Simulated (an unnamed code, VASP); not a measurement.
**Si7Ge3 (amorphous Si0.7Ge0.3): VASP beside the unnamed code**

Wanted: the spread between two codes on one cell, functional and k mesh. Of the first pair: The structure shown is the start of the unnamed-code relaxation below; VASP solves that cell, so the two are compared at the walk's first step.

Method: plane waves, with VASP 6.6.1 beside it; PBE, in the unnamed code.

## Step 1: Set-up

The cell holds 120 atoms: 84 Si and 36 Ge. Cell: a = 13.433 Å, b = 13.765 Å, c = 13.879 Å, α = 88.2°, β = 90.1°, γ = 88.9°. As first built, before any earlier steps moved the atoms or strained the cell (in the runner's words): 120 atoms (84 Si, 36 Ge) placed at random at 3.16 g/cm^3, melted at 3500 K for 10 ps at fixed volume with the Tersoff potential (Tersoff, Phys. Rev. B 39, 5566 (1989)). Quenched from 3500 K to 700 K at 10 K/ps and fixed volume, held 5 ps, then minimised at fixed cell.

## Step 2: unnamed code: relaxation, PBE

The unnamed code runs on its PAW soft_1 files.

The two programs are compared at the cell with which this relaxation starts, whose forces are those of its first step.

Input file input.yaml:

```yaml
crystal:
  lattice:
    - [13.43212, 0.13541, -0.01078]
    - [0.13406, 13.76284, 0.22096]
    - [-0.01067, 0.22096, 13.87737]
  atoms:
    - { symbol: Si, position: [0.05812, 0.00343, 0.48415] }
    - { symbol: Si, position: [0.50152, 0.31231, 0.39582] }
    - { symbol: Si, position: [0.18128, 0.32345, 0.65754] }
    - { symbol: Si, position: [0.59504, 0.05523, 0.44691] }
    - { symbol: Si, position: [0.00769, 0.9553, 0.78804] }
    - { symbol: Si, position: [0.26547, 0.66473, 0.89793] }
    - { symbol: Si, position: [0.35868, 0.01168, 0.59436] }
    - { symbol: Si, position: [0.76599, 0.10425, 0.432] }
    - { symbol: Si, position: [0.71712, 0.9522, 0.74147] }
    - { symbol: Si, position: [0.28067, 0.48902, 0.90312] }
    - { symbol: Si, position: [0.34598, 0.96519, 0.87532] }
    - { symbol: Si, position: [0.85741, 0.30306, 0.72249] }
    - { symbol: Si, position: [0.03826, 0.12116, 0.78152] }
    - { symbol: Si, position: [0.88331, 0.43894, 0.0053] }
    - { symbol: Si, position: [0.93425, 0.74857, 0.95694] }
    - { symbol: Si, position: [0.09401, 0.65624, 0.36153] }
    - { symbol: Si, position: [0.03585, 0.67146, 0.07934] }
    - { symbol: Si, position: [0.34002, 0.54592, 0.59031] }
    - { symbol: Si, position: [0.36757, 0.3797, 0.80267] }
    - { symbol: Si, position: [0.26334, 0.00866, 0.73356] }
    - { symbol: Si, position: [0.00573, 0.01161, 0.32246] }
    - { symbol: Si, position: [0.25264, 0.98105, 0.02186] }
    - { symbol: Si, position: [0.25245, 0.72068, 0.37981] }
    - { symbol: Si, position: [0.76498, 0.26186, 0.36164] }
    - { symbol: Si, position: [0.2538, 0.85296, 0.26619] }
    - { symbol: Si, position: [0.57049, 0.70497, 0.23459] }
    - { symbol: Si, position: [0.03306, 0.50842, 0.03159] }
    - { symbol: Si, position: [0.52704, 0.80244, 0.48029] }
    - { symbol: Si, position: [0.45022, 0.78545, 0.03115] }
    - { symbol: Si, position: [0.9796, 0.18908, 0.92263] }
[... 84 atom lines left out ...]
    - { symbol: Ge, position: [0.63894, 0.7981, 0.77971] }
    - { symbol: Ge, position: [0.65276, 0.40417, 0.36584] }
    - { symbol: Ge, position: [0.36709, 0.12858, 0.26396] }
    - { symbol: Ge, position: [0.92721, 0.51525, 0.51338] }
    - { symbol: Ge, position: [0.47622, 0.59676, 0.69146] }
    - { symbol: Ge, position: [0.20635, 0.17701, 0.76319] }
kpoints:
  mp_grid: { grid: [1, 1, 1] }
hamiltonian:
  xc: pbe
  pseudopotentials: { kind: paw, paw: { folder: soft_1 } }
scf:
  occupations: { method: gaussian, width: 0.05 }
output:
  forces: true
  eigenvalues: true
  stress: true
relax:
  f_tol: 0.05
  max_steps: 70
```

Command:

```sh
dft run input.yaml --threads 4 --pin off --max-ram 15872MiB --backend cpu --events-out ev --progress --plain --runs-dir out
```

Numbers of over 12 decimals in the logs are rounded to 6 here.

Log:

```text
Warning: output.stress: scf.convergence.dr2_threshold = 1e-7 eV (the SCF's general default) is looser than the 1.08e-8 eV advised for a printed stress (1e-10 eV for each atom of the cell: 120, of which 108 are counted). What an SCF threshold leaves in a stress goes as its square root, and in the free energy as the threshold itself, and one threshold admits the most on a small cell: [figures from the program's tests c [...]
Engine: dft, x86_64-unknown-linux-gnu
Pseudopotentials: kind: paw
Pseudopotential: Si, paw, valence charge 4, recommended cutoff 420 eV (normal), soft_1/Si.paw
Pseudopotential: Ge, paw, valence charge 14, recommended cutoff 420 eV (normal), soft_1/Ge.paw
Functional definition: PBE
  parameter kappa = 0.804
  parameter beta = 0.066725
  exchange = pbe_x(kappa = kappa, mu = beta*pi^2/3)
  correlation = pbe_c(beta = beta)
Crystal: 120 atoms, lattice volume = 2564.518 Å³
Basis set: ecut = 420 eV, 50099 PW (Γ), exchange–correlation on 180×192×192 points (8 copies of the dense FFT grid, shifted against one another)
Bands: 540, of which v1, the nominal top of the filled ones, is band 420 counted from 1 (419 counted from 0)
Symmetry: 1 space group operations
Space group: P1 (ITA 1), of the structure as read, at distance tolerance 1.4e-4 Å
k-points: 1
Non-local potential: Si, projectors of the file, l = 0: 2, l = 1: 2, l = 2: 1
Non-local potential: Ge, projectors of the file, l = 0: 2, l = 1: 2, l = 2: 3, l = 3: 1
PAW form: soft (Blöchl's): semilocal exchange-correlation on the pseudo side does not see the compensation charge
PAW one-centre angular grid: Si, 110 points (default); XC on 64 Gauss nodes
PAW one-centre angular grid: Ge, 590 points (default); XC on 64 Gauss nodes
Initial density: superposition of atomic densities (chi_scale 0.1, normalization cell, long waves kept (reshape's long-wave potential 0.22 eV rms))
Initial wavefunctions: pseudopotential atomic-orbital guess
Functional: x = pbe(κ = 0.804, μ = 0.219515), c = pbe(β = 0.066725)
SCF iter   1: F=—  HF=-208016.138620 eV  |F-HF|=—  |Δ(HF+E_count)|=         —  Δρ=4.06e-2  dr2=7.00e1  ethr=3.10e-3  ⟨swp⟩=7.0  Hψ=2438  notcnv=0  defer=10
preconditioner: auto → Resta (q_TF=auto, 2.265 Å⁻¹)  ε∞=5.2  [insulator: Δε(μ)=0.350 eV  Ē_g=7.794 eV  σ=0.050 eV  W_gap=1.00  n_scr=480 (ndim 8)  ℏωp=16.1 eV  f_vac=0.003  D(μ)=0.00/eV (n_scr^D=0)  ε∞_Penn≈5.2]
SCF iter   2: F=—  HF=-208006.860719 eV  |F-HF|=—  |Δ(HF+E_count)|=    9.28e0  Δρ=2.38e-2  dr2=1.85e1  ethr=3.10e-3  ⟨swp⟩=3.0  Hψ=632  notcnv=0  defer=110
SCF iter   3: F=—  HF=-208003.424712 eV  |F-HF|=—  |Δ(HF+E_count)|=    3.44e0  Δρ=3.80e-3  dr2=6.75e-1  ethr=2.20e-3  ⟨swp⟩=2.0  Hψ=567  notcnv=0  defer=110
SCF iter   4: F=—  HF=-208003.373266 eV  |F-HF|=—  |Δ(HF+E_count)|=   5.14e-2  Δρ=1.90e-3  dr2=1.66e-1  ethr=8.03e-5  ⟨swp⟩=3.0  Hψ=862  notcnv=0  defer=110
SCF iter   5: F=—  HF=-208003.356239 eV  |F-HF|=—  |Δ(HF+E_count)|=   1.70e-2  Δρ=8.51e-4  dr2=3.69e-2  ethr=1.97e-5  ⟨swp⟩=2.0  Hψ=850  notcnv=0  defer=110
SCF iter   6: F=—  HF=-208003.386943 eV  |F-HF|=—  |Δ(HF+E_count)|=   3.07e-2  Δρ=2.56e-4  dr2=4.78e-3  ethr=4.39e-6  ⟨swp⟩=2.0  Hψ=959  notcnv=0  defer=110
SCF iter   7: F=—  HF=-208003.392033 eV  |F-HF|=—  |Δ(HF+E_count)|=   5.09e-3  Δρ=8.25e-5  dr2=5.60e-4  ethr=5.69e-7  ⟨swp⟩=2.0  Hψ=850  notcnv=0  defer=110
SCF iter   8: F=—  HF=-208003.392820 eV  |F-HF|=—  |Δ(HF+E_count)|=   7.87e-4  Δρ=3.21e-5  dr2=6.41e-5  ethr=6.67e-8  ⟨swp⟩=2.0  Hψ=839  notcnv=0  defer=110
SCF iter   9: F=—  HF=-208003.392939 eV  |F-HF|=—  |Δ(HF+E_count)|=   1.19e-4  Δρ=1.69e-5  dr2=1.16e-5  ethr=7.44e-9  ⟨swp⟩=14.0  Hψ=3181  notcnv=0
SCF iter  10: F=-208003.392946 eV  HF=-208003.392945 eV  |F-HF|=1.22e-6  |Δ(HF+E_count)|=   6.58e-6  Δρ=6.47e-6  dr2=2.00e-6  ethr=1.38e-9  ⟨swp⟩=3.0  Hψ=1745  notcnv=0
SCF 1 converged in 10 iterations: F = -208003.392946 eV  dr2 = 2.00e-6
  greatest PAW one-centre occupation: 0.998 electrons in one spin orbital (limit 2), on the Ge atom at site 90 (counted from 0), in its partial waves of l = 2
[...]
- { symbol: Si, position: [0.933782, 0.748667, 0.956731] }
    - { symbol: Si, position: [0.092966, 0.656258, 0.361716] }
    - { symbol: Si, position: [0.034715, 0.671742, 0.079702] }
    - { symbol: Si, position: [0.340138, 0.545228, 0.589923] }
    - { symbol: Si, position: [0.367451, 0.379298, 0.801801] }
    - { symbol: Si, position: [0.263989, 0.00875608, 0.733232] }
    - { symbol: Si, position: [0.00653153, 0.011722, 0.322393] }
    - { symbol: Si, position: [0.252928, 0.980980, 0.021501] }
    - { symbol: Si, position: [0.252709, 0.720346, 0.379473] }
    - { symbol: Si, position: [0.764460, 0.261963, 0.362054] }
    - { symbol: Si, position: [0.254790, 0.852365, 0.265990] }
    - { symbol: Si, position: [0.569472, 0.705259, 0.234469] }
    - { symbol: Si, position: [0.033049, 0.509164, 0.032240] }
    - { symbol: Si, position: [0.527431, 0.802602, 0.479910] }
    - { symbol: Si, position: [0.451490, 0.785056, 0.030621] }
    - { symbol: Si, position: [0.979164, 0.188362, 0.922946] }
    - { symbol: Si, position: [0.869741, 0.315097, 0.894047] }
    - { symbol: Si, position: [0.325821, 0.979719, 0.347124] }
    - { symbol: Si, position: [0.952792, 0.917351, 0.944084] }
    - { symbol: Si, position: [0.988759, 0.133913, 0.082739] }
    - { symbol: Si, position: [0.276684, 0.244271, 0.020017] }
    - { symbol: Si, position: [0.769155, 0.544509, 0.927980] }
    - { symbol: Si, position: [0.526059, 0.073492, 0.035347] }
    - { symbol: Si, position: [0.152404, 0.706164, 0.772517] }
[...]
- { symbol: Si, position: [0.856878, 0.576744, 0.783831] }
    - { symbol: Si, position: [0.831282, 0.013625, 0.300332] }
    - { symbol: Si, position: [0.730913, 0.664321, 0.701250] }
    - { symbol: Si, position: [0.814403, 0.630814, 0.440308] }
    - { symbol: Si, position: [0.742806, 0.238465, 0.194399] }
    - { symbol: Si, position: [0.150278, 0.879587, 0.727238] }
    - { symbol: Si, position: [0.705184, 0.476499, 0.208370] }
    - { symbol: Si, position: [0.955573, 0.767761, 0.630570] }
    - { symbol: Ge, position: [0.527228, 0.654244, 0.394695] }
    - { symbol: Ge, position: [0.603264, 0.372524, 0.669585] }
    - { symbol: Ge, position: [0.288589, 0.484112, 0.314008] }
    - { symbol: Ge, position: [0.595755, 0.086422, 0.729308] }
    - { symbol: Ge, position: [0.677988, 0.834097, 0.956921] }
    - { symbol: Ge, position: [0.843369, 0.376115, 0.162590] }
    - { symbol: Ge, position: [0.441691, 0.348538, 0.154291] }
    - { symbol: Ge, position: [0.122177, 0.289722, 0.930854] }
    - { symbol: Ge, position: [0.312967, 0.569405, 0.153285] }
    - { symbol: Ge, position: [0.838222, 0.727021, 0.295151] }
    - { symbol: Ge, position: [0.480074, 0.630104, 0.110018] }
    - { symbol: Ge, position: [0.714109, 0.108678, 0.00636982] }
    - { symbol: Ge, position: [0.107654, 0.488111, 0.308342] }
    - { symbol: Ge, position: [0.628811, 0.435661, 0.933421] }
    - { symbol: Ge, position: [0.965201, 0.195891, 0.636534] }
    - { symbol: Ge, position: [0.199470, 0.210892, 0.421932] }
    - { symbol: Ge, position: [0.731464, 0.647313, 0.182340] }
    - { symbol: Ge, position: [0.693638, 0.237184, 0.749727] }
    - { symbol: Ge, position: [0.295797, 0.825650, 0.103109] }
    - { symbol: Ge, position: [0.335866, 0.307437, 0.322284] }
    - { symbol: Ge, position: [0.876853, 0.939853, 0.665955] }
    - { symbol: Ge, position: [0.781546, 0.975260, 0.906264] }
    - { symbol: Ge, position: [0.062682, 0.181220, 0.301192] }
    - { symbol: Ge, position: [0.072830, 0.980329, 0.059844] }
[...]
- { symbol: Ge, position: [0.690094, 0.879048, 0.505246] }
    - { symbol: Ge, position: [0.566672, 0.469727, 0.095654] }
    - { symbol: Ge, position: [0.638932, 0.798213, 0.780048] }
    - { symbol: Ge, position: [0.652244, 0.404638, 0.365289] }
    - { symbol: Ge, position: [0.365459, 0.128726, 0.263259] }
    - { symbol: Ge, position: [0.926250, 0.514584, 0.513929] }
    - { symbol: Ge, position: [0.476044, 0.596734, 0.691576] }
    - { symbol: Ge, position: [0.207079, 0.176713, 0.762688] }
```

Run time: 80 s. Hardware: 4 threads of Intel Xeon Platinum 8488C (Sapphire Rapids), shared host; peak memory 3.8 GiB.

## Step 3: VASP: single point, PBE, start cell, pair 1

The same cell, functional, mesh and smearing now go to VASP, with its own data sets.

Lines of VASP's logs that name or quote its potential files are left out.

Input file INCAR:

```
SYSTEM = Si7Ge3
PREC = Accurate
ENCUT = 410
EDIFF = 1E-06
NELM = 120
ISMEAR = 0
SIGMA = 0.05
LREAL = Auto
ALGO = Normal
GGA = PE
NBANDS = 512
LORBIT = 11
LWAVE = .FALSE.
LCHARG = .FALSE.
ISIF = 2
LASPH = .TRUE.
GGA_COMPAT = .FALSE.
EFERMI = MIDGAP
NCORE = 4
```

Input file POSCAR:

```
Si7Ge3
1.0
   13.4321200000      0.1354100000     -0.0107800000
    0.1340600000     13.7628400000      0.2209600000
   -0.0106700000      0.2209600000     13.8773700000
Si Ge
84 36
Direct
    0.0581222956      0.0034332486      0.4841528292
    0.5015184131      0.3123068833      0.3958170056
    0.1812784933      0.3234480449      0.6575370623
    0.5950412010      0.0552267276      0.4469082864
    0.0076935679      0.9552994336      0.7880383656
    0.2654731681      0.6647280676      0.8979283169
    0.3586832539      0.0116763975      0.5943623748
    0.7659872921      0.1042534083      0.4319998321
    0.7171213254      0.9521987992      0.7414685002
    0.2806688702      0.4890226569      0.9031229379
    0.3459801181      0.9651888545      0.8753215873
    0.8574134879      0.3030592497      0.7224912895
    0.0382587279      0.1211621115      0.7815198736
    0.8833090115      0.4389370425      0.0052988817
    0.9342499344      0.7485699494      0.9569368834
    0.0940121443      0.6562370657      0.3615318543
    0.0358491767      0.6714613306      0.0793392666
    0.3400217117      0.5459209688      0.5903091679
    0.3675712946      0.3797013530      0.8026710830
    0.2633364261      0.0086576262      0.7335630438
    0.0057313620      0.0116090252      0.3224599945
    0.2526416848      0.9810518576      0.0218593479
    0.2524499729      0.7206792111      0.3798111697
    0.7649763420      0.2618577989      0.3616381451
    0.2538015467      0.8529572823      0.2661935611
    0.5704903274      0.7049718738      0.2345890684
    0.0330608956      0.5084228715      0.0315921013
    0.5270389212      0.8024367481      0.4802909381
    0.4502219062      0.7854521474      0.0311514275
    0.9795993707      0.1890807477      0.9226302101
[... 84 atom lines left out ...]
    0.6389405760      0.7980980730      0.7797111433
    0.6527577222      0.4041733782      0.3658424167
    0.3670886343      0.1285830778      0.2639581923
    0.9272105422      0.5152505059      0.5133786573
    0.4762223751      0.5967612278      0.6914619497
    0.2063496807      0.1770072924      0.7631930919
```

Input file KPOINTS:

```
Automatic mesh
0
Gamma
1 1 1
0 0 0
```

Potentials, in the order of the species: Si and Ge_d (PBE family, release 64).

Command:

```sh
mpirun -np 16 vasp_gam
```

Log:

```text
[banner, memory and clock lines left out]
running   16 mpi-ranks, on    1 nodes
[...]
LDA part: xc-table for (Slater+PW92), standard interpolation
 POSCAR, INCAR and KPOINTS ok, starting setup
[...]
entering main loop
       N       E                     dE             d eps       ncg     rms          rms(c)
DAV:   1     0.151789361080E+05    0.15179E+05   -0.26638E+05  1192   0.297E+03
DAV:   2     0.284671606126E+04   -0.12332E+05   -0.11936E+05  1024   0.793E+02
DAV:   3    -0.145219885148E+03   -0.29919E+04   -0.28043E+04  1176   0.245E+02
DAV:   4    -0.579987850591E+03   -0.43477E+03   -0.41648E+03  1264   0.966E+01
[...]
DAV:  17    -0.593939464991E+03   -0.45844E-05   -0.10839E-05  1136   0.182E-02    0.254E-03
DAV:  18    -0.593939466318E+03   -0.13272E-05   -0.47909E-06   944   0.562E-03    0.158E-03
DAV:  19    -0.593939466486E+03   -0.16800E-06   -0.14756E-06   800   0.568E-03
   1 F= -.59393947E+03 E0= -.59393887E+03  d E =-.120123E-02
```

OUTCAR, selected parts (step 3):

```text
  FREE ENERGIE OF THE ION-ELECTRON SYSTEM (eV)
  ---------------------------------------------------
  free  energy   TOTEN  =      -593.9394664857 eV

  energy  without entropy=     -593.9382652544  energy(sigma->0) =     -593.93886587
```

The run ends at a pressure of 0.58 GPa, with forces up to 0.19 eV/Å.

## Step 4: Differences

Known differences besides the potentials themselves: the cutoff is 420 eV in the unnamed code and 410 eV in VASP (PREC = Accurate, projectors in real space). Total energies have different zeros and are not compared.

Forces on 9 of the 120 atoms, those with the largest forces and the largest differences (eV/Å; atoms numbered as in POSCAR):

```
 atom         unnamed x, y, z            VASP x, y, z
 Si10     0.185, 0.056, 0.040     0.181, 0.053, 0.039
 Si29   0.097, -0.085, -0.034   0.089, -0.086, -0.032
 Si30   -0.035, -0.128, 0.026   -0.031, -0.119, 0.026
 Si31    0.097, 0.124, -0.034    0.099, 0.120, -0.029
 Si60   -0.172, -0.052, 0.014   -0.168, -0.051, 0.008
 Si76  -0.173, -0.050, -0.038  -0.170, -0.054, -0.036
 Ge87   0.172, -0.004, -0.015   0.172, -0.002, -0.011
 Ge97   -0.146, 0.032, -0.020   -0.142, 0.030, -0.013
Ge117  -0.135, -0.040, -0.059  -0.133, -0.050, -0.062
```

The forces differ by 2.6 meV/Å r.m.s., which is 4.7 % of the r.m.s. force of 0.055 eV/Å (both taken over all components).

## Step 5: unnamed code: relaxation, PBE

This run makes the geometry at which the two programs are then compared.

The structure compared here is the end of the unnamed-code relaxation.

This is the run of step 2 again, met here at its other cell.

## Step 6: VASP: single point, PBE, relaxed atoms in a fixed cell, pair 2

The same cell, functional, mesh and smearing now go to VASP, with its own data sets.

INCAR, as its differences from that of step 3:

```diff
@@ -2,3 +2,3 @@
 PREC = Accurate
-ENCUT = 410
+ENCUT = 500
 EDIFF = 1E-06
```

Input file POSCAR:

```
Si7Ge3
1.0
   13.4321200000      0.1354100000     -0.0107800000
    0.1340600000     13.7628400000      0.2209600000
   -0.0106700000      0.2209600000     13.8773700000
Si Ge
84 36
Direct
    0.0577000000      0.0030300000      0.4841300000
    0.5009800000      0.3121700000      0.3955100000
    0.1807000000      0.3232800000      0.6580100000
    0.5946300000      0.0555000000      0.4465100000
    0.0084000000      0.9546100000      0.7882500000
    0.2663800000      0.6641900000      0.8984600000
    0.3591400000      0.0113600000      0.5940900000
    0.7659400000      0.1043100000      0.4316100000
    0.7170200000      0.9521300000      0.7413400000
    0.2820600000      0.4889700000      0.9033000000
    0.3465900000      0.9651700000      0.8751400000
    0.8579900000      0.3029000000      0.7232200000
    0.0384400000      0.1204500000      0.7821200000
    0.8828200000      0.4389700000      0.0055500000
    0.9337800000      0.7486700000      0.9567300000
    0.0929700000      0.6562600000      0.3617200000
    0.0347200000      0.6717400000      0.0797000000
    0.3401400000      0.5452300000      0.5899200000
    0.3674500000      0.3793000000      0.8018000000
    0.2639900000      0.0087600000      0.7332300000
    0.0065300000      0.0117200000      0.3223900000
    0.2529300000      0.9809800000      0.0215000000
    0.2527100000      0.7203500000      0.3794700000
    0.7644600000      0.2619600000      0.3620500000
    0.2547900000      0.8523600000      0.2659900000
    0.5694700000      0.7052600000      0.2344700000
    0.0330500000      0.5091600000      0.0322400000
    0.5274300000      0.8026000000      0.4799100000
    0.4514900000      0.7850600000      0.0306200000
    0.9791600000      0.1883600000      0.9229500000
[... 84 atom lines left out ...]
    0.6389300000      0.7982100000      0.7800500000
    0.6522400000      0.4046400000      0.3652900000
    0.3654600000      0.1287300000      0.2632600000
    0.9262500000      0.5145800000      0.5139300000
    0.4760400000      0.5967300000      0.6915800000
    0.2070800000      0.1767100000      0.7626900000
```

KPOINTS is that of step 3.

Command:

```sh
mpirun -np 16 vasp_gam
```

Log:

```text
[... set-up lines as in an earlier step ...]
 entering main loop
       N       E                     dE             d eps       ncg     rms          rms(c)
DAV:   1     0.167330405452E+05    0.16733E+05   -0.29224E+05  1240   0.329E+03
DAV:   2     0.329398469786E+04   -0.13439E+05   -0.12961E+05  1024   0.932E+02
DAV:   3    -0.612487761115E+02   -0.33552E+04   -0.31616E+04  1168   0.270E+02
DAV:   4    -0.571584647713E+03   -0.51034E+03   -0.48357E+03  1272   0.107E+02
[...]
DAV:  17    -0.593978704058E+03   -0.41856E-05   -0.73672E-06  1128   0.146E-02    0.237E-03
DAV:  18    -0.593978705171E+03   -0.11135E-05   -0.37703E-06   960   0.476E-03    0.145E-03
DAV:  19    -0.593978705208E+03   -0.36351E-07   -0.84461E-07   688   0.417E-03
   1 F= -.59397871E+03 E0= -.59397808E+03  d E =-.124416E-02
```

From OUTCAR (step 6):

```text
  FREE ENERGIE OF THE ION-ELECTRON SYSTEM (eV)
  ---------------------------------------------------
  free  energy   TOTEN  =      -593.9787052078 eV

  energy  without entropy=     -593.9774610436  energy(sigma->0) =     -593.97808313
```

The run ends at a pressure of 0.56 GPa, with forces up to 0.030 eV/Å.

## Step 7: Side by side

What differs besides the data sets and the points named for the pairs above, as far as they apply: the cutoff is 420 eV in the unnamed code and 500 eV in VASP (PREC = Accurate, projectors in real space). Total energies have different zeros and are not compared.

Compared:

```
              quantity  unnamed  VASP  difference
        pressure (GPa)    0.66   0.56       +0.09
gap on the k mesh (eV)   0.195  0.195       0.000
```

The largest component of a force difference here is 8 meV/Å. A gap on the mesh is an upper bound, since the band edges may lie between its points.

(Continued in part 2 of 2.)

[Lines on the potential files, build, host, timing and source positions are cut from VASP's logs without a mark.]

[Logs are printed without paths, hosts, clocks, repeated set-up lines and the standing remarks that a program may print on its own settings, such as how far it seeks lower states.]

[Hosts, paths, dates, database ids (printed as entryN), source tags and the programs' standing remarks are cut or masked in the printed files.]

[VASP runs that did not converge can be left out without a line of their own.]
